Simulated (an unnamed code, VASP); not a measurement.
# Ta32H (interstitial H in bcc Ta, hop from a tetrahedral to the next tetrahedral site) in two plane-wave programs

Wanted: the spread between two codes on one cell, functional and k mesh. Of the first pair: The structure shown is the start of the unnamed-code relaxation below; VASP solves that cell, so the two are compared at the walk's first step.

Program: the unnamed code. Level of theory: plane waves, with VASP 6.6.1 beside it; r2SCAN. Results are calculated unless marked as measured.

**1. The starting structure**

The cell holds 33 atoms: 32 Ta and 1 H. Its edges and angles: a = 9.354 Å, b = 9.354 Å, c = 9.354 Å, α = 60.0°, β = 60.0°, γ = 60.0°. It derives from Ta (Ta (Im-3m)). Nearest the centre at fractional (0.312, 0.438, 0.562): H33 at 1.17 Å, Ta4 at 1.85 Å, Ta14 at 1.85 Å, Ta29 at 1.85 Å, Ta7 at 1.85 Å, Ta22 at 2.98 Å, Ta8 at 2.98 Å, Ta11 at 2.98 Å.

**2. The unnamed code: relaxation, r2SCAN**

The unnamed code runs on its default PAW (the set named soft_2) files.

The two programs are compared at the cell with which this relaxation starts, whose forces are those of its first step.

Contents of input.yaml:

```yaml
relax:
  f_tol: 0.02
  max_steps: 80
  escape_saddle: false
crystal:
  lattice:
    - [0.0, 6.6142287, 6.6142287]
    - [6.6142287, 0.0, 6.6142287]
    - [6.6142287, 6.6142287, 0.0]
  atoms:
    - { symbol: Ta, position: [0.0, 0.0, 0.0] }
    - { symbol: Ta, position: [0.125, 0.125, 0.125] }
    - { symbol: Ta, position: [0.25, 0.25, 0.25] }
    - { symbol: Ta, position: [0.375, 0.375, 0.375] }
    - { symbol: Ta, position: [0.0, 0.0, 0.5] }
    - { symbol: Ta, position: [0.125, 0.125, 0.625] }
    - { symbol: Ta, position: [0.25, 0.25, 0.75] }
    - { symbol: Ta, position: [0.375, 0.375, 0.875] }
    - { symbol: Ta, position: [0.0, 0.5, 0.0] }
    - { symbol: Ta, position: [0.125, 0.625, 0.125] }
    - { symbol: Ta, position: [0.25, 0.75, 0.25] }
    - { symbol: Ta, position: [0.375, 0.875, 0.375] }
    - { symbol: Ta, position: [0.0, 0.5, 0.5] }
    - { symbol: Ta, position: [0.125, 0.625, 0.625] }
    - { symbol: Ta, position: [0.25, 0.75, 0.75] }
    - { symbol: Ta, position: [0.375, 0.875, 0.875] }
    - { symbol: Ta, position: [0.5, 0.0, 0.0] }
    - { symbol: Ta, position: [0.625, 0.125, 0.125] }
    - { symbol: Ta, position: [0.75, 0.25, 0.25] }
    - { symbol: Ta, position: [0.875, 0.375, 0.375] }
    - { symbol: Ta, position: [0.5, 0.0, 0.5] }
    - { symbol: Ta, position: [0.625, 0.125, 0.625] }
    - { symbol: Ta, position: [0.75, 0.25, 0.75] }
    - { symbol: Ta, position: [0.875, 0.375, 0.875] }
    - { symbol: Ta, position: [0.5, 0.5, 0.0] }
    - { symbol: Ta, position: [0.625, 0.625, 0.125] }
    - { symbol: Ta, position: [0.75, 0.75, 0.25] }
    - { symbol: Ta, position: [0.875, 0.875, 0.375] }
    - { symbol: Ta, position: [0.5, 0.5, 0.5] }
    - { symbol: Ta, position: [0.625, 0.625, 0.625] }
    - { symbol: Ta, position: [0.75, 0.75, 0.75] }
    - { symbol: Ta, position: [0.875, 0.875, 0.875] }
    - { symbol: H, position: [0.1875, 0.4375, 0.5625] }
basis:
  ecutwfc: 500
  xc_grid: 2
hamiltonian:
  xc: r2scan
kpoints:
  mp_grid: { grid: [4, 4, 4] }
scf:
  occupations: { method: methfessel_paxton, width: 0.1 }
  max_iter: 120
output:
  forces: true
checkpoint:
  write: "../end.run"
  compress: false
  write_wavefunctions: true
  write_every: 100000
```

On the command line:

```bash
$ dft run input.yaml --threads 4 --pin off --max-ram 14131MiB --backend cpu --events-out ev --progress --plain --runs-dir out
```

Numbers of over 12 decimals in the logs are rounded to 6 here.

Output:

```text
Engine: dft, aarch64-unknown-linux-gnu
Pseudopotentials: kind: paw
Pseudopotential: Ta, paw, valence charge 13, recommended cutoff 500 eV (meta_gga), Ta.paw
Pseudopotential: H, paw, valence charge 1, recommended cutoff 500 eV (meta_gga), H.paw
Functional definition: r2SCAN
  parameter k0 = 0.174
  parameter k1 = 0.065
  parameter a1 = 4.9479
  exchange = r2scan_x(k0 = k0, k1 = k1, a1 = a1)
  correlation = r2scan_c
Crystal: 33 atoms, lattice volume = 578.719 Å³
Basis set: ecut = 500 eV, 14649 PW (Γ), exchange–correlation on 144×144×144 points (8 copies of the dense FFT grid, shifted against one another)
Bands: 251, of which v1, the nominal top of the filled ones, is band 209 counted from 1 (208 counted from 0)
Symmetry: 8 space group operations
Space group: I-42m (ITA 121), of the structure as read, at distance tolerance 8.3e-5 Å
k-points: 13 of 64 (time reversal used)
Non-local potential: Ta, projectors of the file, l = 0: 3, l = 1: 2, l = 2: 2, l = 3: 1
Non-local potential: H, projectors of the file, l = 0: 2, l = 1: 1
PAW form: soft (Blöchl's): semilocal exchange-correlation on the pseudo side does not see the compensation charge
PAW frozen core: Ta, regenerated for the run's functional (the file was generated under x = pbe(κ = 0.804, μ = 0.219515), c = pbe(β = 0.066725))
PAW one-centre angular grid: Ta, 590 points (default); XC on 160 Gauss nodes
PAW one-centre angular grid: H, 302 points (default); XC on 160 Gauss nodes
Initial density: superposition of atomic densities (neutral atoms: chi_scale 0, normalization atom), corrected by the library's trained network
Initial wavefunctions: pseudopotential atomic-orbital guess
Functional: x = r2scan, c = r2scan; τ floored in thin density (d = 2e-4 eV/Å³)
SCF iter   1: F=—  HF=-318233.956292 eV  |F-HF|=—  |Δ(HF+E_count)|=         —  Δρ=6.37e-3  dr2=1.66e-1  dr2_τ=5.20e-1  ethr=1.77e-3  ⟨swp⟩=6.8  Hψ=13518  notcnv=0  defer=29
preconditioner: auto → Kerker (q_TF=auto, 2.583 Å⁻¹)  [metal: Δε(μ)=0.005 eV  Ē_g=4.456 eV  σ=0.100 eV  W_gap=0.05  n_scr=168 (ndim 8)  ℏωp=19.6 eV  f_vac=0.000  D(μ)=24.81/eV (n_scr^D=180)]
SCF iter   2: F=—  HF=-318234.500300 eV  |F-HF|=—  |Δ(HF+E_count)|=   5.44e-1  S|Δr|=    0.00e0  Δρ=4.13e-3  dr2=3.79e-2  dr2_τ=1.01e-2  ethr=3.99e-5  ⟨swp⟩=2.0  Hψ=6024  notcnv=0  defer=51
SCF iter   3: F=—  HF=-318234.529990 eV  |F-HF|=—  |Δ(HF+E_count)|=   2.97e-2  S|Δr|=    0.00e0  Δρ=1.26e-3  dr2=8.49e-3  dr2_τ=1.19e-3  ethr=9.09e-6  ⟨swp⟩=2.0  Hψ=3890  notcnv=0  defer=51
SCF iter   4: F=—  HF=-318234.532129 eV  |F-HF|=—  |Δ(HF+E_count)|=   2.14e-3  S|Δr|=    0.00e0  Δρ=2.44e-4  dr2=4.33e-4  dr2_τ=4.70e-5  ethr=2.04e-6  ⟨swp⟩=2.0  Hψ=3936  notcnv=0  defer=51
SCF iter   5: F=—  HF=-318234.532176 eV  |F-HF|=—  |Δ(HF+E_count)|=   4.63e-5  S|Δr|=    0.00e0  Δρ=7.76e-5  dr2=8.49e-5  dr2_τ=1.11e-5  ethr=1.04e-7  ⟨swp⟩=2.0  Hψ=3943  notcnv=0  defer=51
SCF iter   6: F=-318234.532169 eV  HF=-318234.532170 eV  |F-HF|=1.73e-6  |Δ(HF+E_count)|=   5.33e-6  S|Δr|=    0.00e0  Δρ=2.30e-5  dr2=4.09e-6  dr2_τ=7.09e-7  ethr=2.40e-9  ⟨swp⟩=3.0  Hψ=10996  notcnv=0
SCF 1 converged in 6 iterations: F = -318234.532169 eV  dr2 = 4.09e-6
  greatest PAW one-centre occupation: 0.998 electrons in one spin orbital (limit 2), on the Ta atom at site 25 (counted from 0), in its partial waves of l = 0
relax step   1: F+E_penalty+E_count = -318234.53216875 eV  Δ(F+E_penalty+E_count) = +0.000e0 eV  max|allowed force component| = 1.057e0 eV/Å  Δτ_max = 0.0000 Å  (6 SCF iters, dr2 threshold 1.00e-5 eV, accepted)
Initial density: handed on by an earlier stage of this run
Initial wavefunctions: those handed on with the density
iter 1 solved again at ethr=2.10e-3 eV; its pass at ethr=3.10e-3 eV (dr2=8.75e0 eV) is discarded
SCF iter   1: F=—  HF=-318232.282749 eV  |F-HF|=—  |Δ(HF+E_count)|=         —  Δρ=1.40e-2  dr2=8.34e0  dr2_τ=8.56e0  ethr=2.10e-3  ⟨swp⟩=1.1  Hψ=12361  notcnv=0  defer=283
preconditioner: auto → Kerker (q_TF=auto, 2.583 Å⁻¹)  [metal: Δε(μ)=0.011 eV  Ē_g=4.454 eV  σ=0.100 eV  W_gap=0.09  n_scr=168 (ndim 8)  ℏωp=19.6 eV  f_vac=0.000  D(μ)=34.74/eV (n_scr^D=338)]
SCF iter   2: F=—  HF=-318234.391387 eV  |F-HF|=—  |Δ(HF+E_count)|=    2.11e0  S|Δr|=    0.00e0  Δρ=5.43e-3  dr2=3.59e-1  dr2_τ=9.18e-2  ethr=2.00e-3  ⟨swp⟩=2.7  Hψ=4137  notcnv=0  defer=289
SCF iter   3: F=—  HF=-318234.393612 eV  |F-HF|=—  |Δ(HF+E_count)|=   2.22e-3  S|Δr|=    0.00e0  Δρ=2.82e-3  dr2=1.82e-1  dr2_τ=5.13e-3  ethr=8.61e-5  ⟨swp⟩=2.0  Hψ=4481  notcnv=0  defer=373
SCF iter   4: F=—  HF=-318234.375680 eV  |F-HF|=—  |Δ(HF+E_count)|=   1.79e-2  S|Δr|=    0.00e0  Δρ=7.13e-4  dr2=8.65e-3  dr2_τ=9.46e-4  ethr=4.36e-5  ⟨swp⟩=2.0  Hψ=3927  notcnv=0  defer=373
SCF iter   5: F=—  HF=-318234.373900 eV  |F-HF|=—  |Δ(HF+E_count)|=   1.78e-3  S|Δr|=    0.00e0  Δρ=3.21e-4  dr2=5.08e-4  dr2_τ=3.09e-5  ethr=2.07e-6  ⟨swp⟩=2.0  Hψ=4416  notcnv=0  defer=373
[...]
k-point 2: bands = [... 205 lower, 18.3232, 18.3319, 18.3377, 18.3502, 18.3541, 18.3574, 18.3667, 18.6408, ... 38 higher]
  k-point 12: bands = [... 205 lower, 17.9667, 18.2087, 18.2653, 18.4048, 18.4048, 18.4590, 18.5869, 18.5917, ... 38 higher]
--- Relaxed structure (5 steps of the walk, 3 accepted, 0 SCFs on fresh bases) ---
  F+E_penalty+E_count = -318234.68869230 eV   max|allowed force component| = 3.326e-3 eV/Å
  atoms:
    - { symbol: Ta, position: [-0.00034065, -0.000659236, 0.000659236] }
    - { symbol: Ta, position: [0.125389, 0.124117, 0.126232] }
    - { symbol: Ta, position: [0.250562, 0.249752, 0.249832] }
    - { symbol: Ta, position: [0.381557, 0.373596, 0.368443] }
    - { symbol: Ta, position: [-0.000737178, 0.00123158, 0.500389] }
    - { symbol: Ta, position: [0.124017, 0.123248, 0.625983] }
    - { symbol: Ta, position: [0.251404, 0.243443, 0.756557] }
    - { symbol: Ta, position: [0.375248, 0.374438, 0.875168] }
    - { symbol: Ta, position: [-0.000248189, 0.500562, -0.000146295] }
    - { symbol: Ta, position: [0.124438, 0.625248, 0.125146] }
    - { symbol: Ta, position: [0.250983, 0.751752, 0.248248] }
    - { symbol: Ta, position: [0.375341, 0.875659, 0.374659] }
    - { symbol: Ta, position: [-0.00655681, 0.501404, 0.498596] }
    - { symbol: Ta, position: [0.123596, 0.631557, 0.626404] }
    - { symbol: Ta, position: [0.249611, 0.750883, 0.750737] }
    - { symbol: Ta, position: [0.375737, 0.873768, 0.875883] }
    - { symbol: Ta, position: [0.500117, 0.000175147, -0.000175147] }
    - { symbol: Ta, position: [0.624825, 0.124883, 0.125175] }
    - { symbol: Ta, position: [0.751232, 0.249263, 0.249117] }
    - { symbol: Ta, position: [0.874117, 0.375389, 0.374263] }
    - { symbol: Ta, position: [0.500168, 0.000146295, 0.499438] }
    - { symbol: Ta, position: [0.624854, 0.124832, 0.625562] }
    - { symbol: Ta, position: [0.749341, 0.249659, 0.750341] }
    - { symbol: Ta, position: [0.873248, 0.374017, 0.876752] }
    - { symbol: Ta, position: [0.500883, 0.499611, -0.00123158] }
    - { symbol: Ta, position: [0.625659, 0.625341, 0.124341] }
    - { symbol: Ta, position: [0.750175, 0.750117, 0.249883] }
    - { symbol: Ta, position: [0.874832, 0.874854, 0.374752] }
    - { symbol: Ta, position: [0.501752, 0.500983, 0.499017] }
    - { symbol: Ta, position: [0.623768, 0.625737, 0.624611] }
    - { symbol: Ta, position: [0.750146, 0.750168, 0.750248] }
    - { symbol: Ta, position: [0.874883, 0.874825, 0.875117] }
    - { symbol: H, position: [0.187500, 0.437500, 0.5625] }
```

Elapsed: 11 min, on 4 threads of Arm Neoverse V1, shared host; peak memory 5.8 GiB.

**3. VASP: single point, r2SCAN, start cell, pair 1**

The same cell, functional, mesh and smearing now go to VASP, with its own data sets.

Lines of VASP's logs that name or quote its potential files are left out.

Contents of INCAR:

```
SYSTEM = Ta32H
PREC = Accurate
ENCUT = 440
EDIFF = 1E-06
NELM = 120
ISMEAR = 1
SIGMA = 0.1
LREAL = Auto
ALGO = Normal
METAGGA = R2SCAN
LASPH = .TRUE.
NBANDS = 204
LORBIT = 11
LWAVE = .FALSE.
LCHARG = .FALSE.
ISIF = 2
GGA_COMPAT = .FALSE.
LMIXTAU = .TRUE.
```

Contents of POSCAR:

```
Ta32H
1.0
    0.0000000000      6.6142286951      6.6142286951
    6.6142286951      0.0000000000      6.6142286951
    6.6142286951      6.6142286951      0.0000000000
Ta H
32 1
Direct
    0.0000000000      0.0000000000      0.0000000000
    0.1249999869      0.1249999869      0.1249999869
    0.2499999737      0.2499999737      0.2499999737
    0.3750000362      0.3750000362      0.3750000362
    0.0000000000      0.0000000000      0.4999999475
    0.1249999869      0.1249999869      0.6250000855
    0.2499999737      0.2499999737      0.7500000724
    0.3750000362      0.3750000362      0.8749999836
    0.0000000000      0.4999999475      0.0000000000
    0.1249999869      0.6250000855      0.1249999869
    0.2499999737      0.7500000724      0.2499999737
    0.3750000362      0.8749999836      0.3750000362
    0.9999999244      0.5000000230      0.5000000230
    0.1250000625      0.6250000099      0.6250000099
    0.2500000493      0.7499999968      0.7499999968
    0.3750000362      0.8749999836      0.8749999836
    0.4999999475      0.0000000000      0.0000000000
    0.6250000855      0.1249999869      0.1249999869
    0.7500000724      0.2499999737      0.2499999737
    0.8749999836      0.3750000362      0.3750000362
    0.5000000230      0.9999999244      0.5000000230
    0.6250000099      0.1250000625      0.6250000099
    0.7499999968      0.2500000493      0.7499999968
    0.8749999836      0.3750000362      0.8749999836
    0.5000000230      0.5000000230      0.9999999244
    0.6250000099      0.6250000099      0.1250000625
    0.7499999968      0.7499999968      0.2500000493
    0.8749999836      0.8749999836      0.3750000362
    0.5000000230      0.5000000230      0.5000000230
    0.6250000099      0.6250000099      0.6250000099
    0.7499999968      0.7499999968      0.7499999968
    0.8749999836      0.8749999836      0.8749999836
    0.1875000181      0.4374999918      0.5625000543
```

Contents of KPOINTS:

```
Automatic mesh
0
Gamma
4 4 4
0 0 0
```

Potentials, in the order of the species: Ta_pv and H (PBE family, release 64).

On the command line:

```bash
$ export OMP_NUM_THREADS=3
$ mpirun -np 1 vasp_std
```

Output:

```text
[banner, memory and clock lines left out]
running    1 mpi-ranks, on    1 nodes
[...]
Offloading initialized ...    1 GPUs detected
[...]
|                                                                             |
|               ----> ADVICE to this user running VASP <----                  |
|                                                                             |
|     You enforced a specific xc type in the INCAR file but a different       |
|     [... a line on the potential file left out ...]
|     I HOPE YOU KNOW WHAT YOU ARE DOING!                                     |
|                                                                             |

 LDA part: xc-table for (None), standard interpolation
 POSCAR, INCAR and KPOINTS ok, starting setup
[...]
entering main loop
       N       E                     dE             d eps       ncg     rms          rms(c)
DAV:   1     0.260649163756E+04    0.26065E+04   -0.18252E+05  5392   0.166E+03
DAV:   2    -0.140426675279E+04   -0.40108E+04   -0.39117E+04  5480   0.536E+02
DAV:   3    -0.165278131269E+04   -0.24851E+03   -0.23282E+03  6652   0.110E+02
DAV:   4    -0.166485479831E+04   -0.12073E+02   -0.11280E+02  6248   0.190E+01
[...]
DAV:  14    -0.155839925923E+04    0.80835E-04   -0.18840E-04  6436   0.539E-02    0.368E-02
DAV:  15    -0.155839926831E+04   -0.90785E-05   -0.38620E-05  6440   0.242E-02    0.186E-02
DAV:  16    -0.155839926848E+04   -0.16809E-06   -0.64981E-06  4688   0.965E-03
   1 F= -.15583993E+04 E0= -.15584087E+04  d E =0.283909E-01
```

From OUTCAR (step 3):

```text
  Total        4.5967917      4.5967917      4.1373281      0.0000000      0.0000000     -0.0000000
  in kB       12.7261719     12.7261719     11.4541516      0.0000000      0.0000000     -0.0000000
  external PRESSURE =      12.3021651 kB  Pullay stress =       0.0000000 kB

 POSITION                                       TOTAL-FORCE (eV/Angst)
 -----------------------------------------------------------------------------------
      0.00000      0.00000      0.00000         0.000000      0.007220     -0.018564
      1.65356      1.65356      1.65356        -0.002154      0.017709     -0.008215
      3.30711      3.30711      3.30711        -0.055027      0.002078      0.008068
      4.96067      4.96067      4.96067        -1.068392      0.000000      0.577132
      3.30711      3.30711      0.00000         0.017709      0.002154      0.008215
      4.96067      4.96067      1.65356        -0.118123      0.000000     -0.220957
      6.61423      6.61423      3.30711         0.000000      1.068392     -0.577132
      8.26779      8.26779      4.96067        -0.002078      0.055027     -0.008068
      3.30711      0.00000      3.30711         0.055027     -0.002078      0.008068
      4.96067      1.65356      4.96067         0.002078     -0.055027     -0.008068
      6.61423      3.30711      6.61423         0.000000     -0.118123      0.220957
      8.26779      4.96067      8.26779         0.007220      0.000000      0.018564
      6.61423      9.92134      9.92134         0.000000     -1.068392     -0.577132
      8.26779      4.96067      4.96067         1.068392      0.000000      0.577132
[...]
-----------------------------------------------------------------------------------
    total drift:                                0.001368      0.002778     -0.000108

  FREE ENERGIE OF THE ION-ELECTRON SYSTEM (eV)
  ---------------------------------------------------
  free  energy   TOTEN  =     -1558.3992684781 eV

  energy  without entropy=    -1558.4276593382  energy(sigma->0) =    -1558.40873210

[... 2 further parts left out ...]
[key lines of the parts left out:]
E-fermi :   5.2806
```

This run has no spin polarisation. Its electron count is odd, so without a moment it is a metal by construction.

**4. Differences**

Known differences besides the potentials themselves: VASP keeps PBE cores, the unnamed code makes them for the functional; the data sets hold 417 valence electrons in the unnamed code (on its default PAW (the set named soft_2) files) and 353 in VASP; the cutoff is 500 eV in the unnamed code and 440 eV in VASP (PREC = Accurate, projectors in real space). Total energies have different zeros and are not compared.

Forces on 7 of the 33 atoms, those with the largest forces and the largest differences (eV/Å; atoms numbered as in POSCAR):

```tsv
atom	unnamed code x, y, z	VASP x, y, z
Ta4	-1.057, 0.000, 0.571	-1.068, 0.000, 0.577
Ta6	-0.118, 0.000, -0.219	-0.118, 0.000, -0.221
Ta7	0.000, 1.057, -0.571	0.000, 1.068, -0.577
Ta11	0.000, -0.118, 0.219	0.000, -0.118, 0.221
Ta13	0.000, -1.057, -0.571	0.000, -1.068, -0.577
Ta14	1.057, 0.000, 0.571	1.068, 0.000, 0.577
Ta29	0.000, 0.118, 0.219	0.000, 0.118, 0.221
```

The forces differ by 2.7 meV/Å r.m.s., which is 1.1 % of the r.m.s. force of 0.250 eV/Å (both taken over all components).

**5. The unnamed code: relaxation, r2SCAN**

This run makes the geometry at which the two programs are then compared.

The structure compared here is the end of the unnamed-code relaxation.

This is the run of step 2 again, met here at its other cell.

[end of part 1 of 2]

[Lines on the potential files, build, host, timing and source positions are cut from VASP's logs without a mark.]

[Logs are printed without paths, hosts, clocks, repeated set-up lines and the standing remarks that a program may print on its own settings, such as how far it seeks lower states.]

[Hosts, paths, dates, database ids (printed as entryN), source tags and the programs' standing remarks are cut or masked in the printed files.]

[VASP runs that did not converge can be left out without a line of their own.]
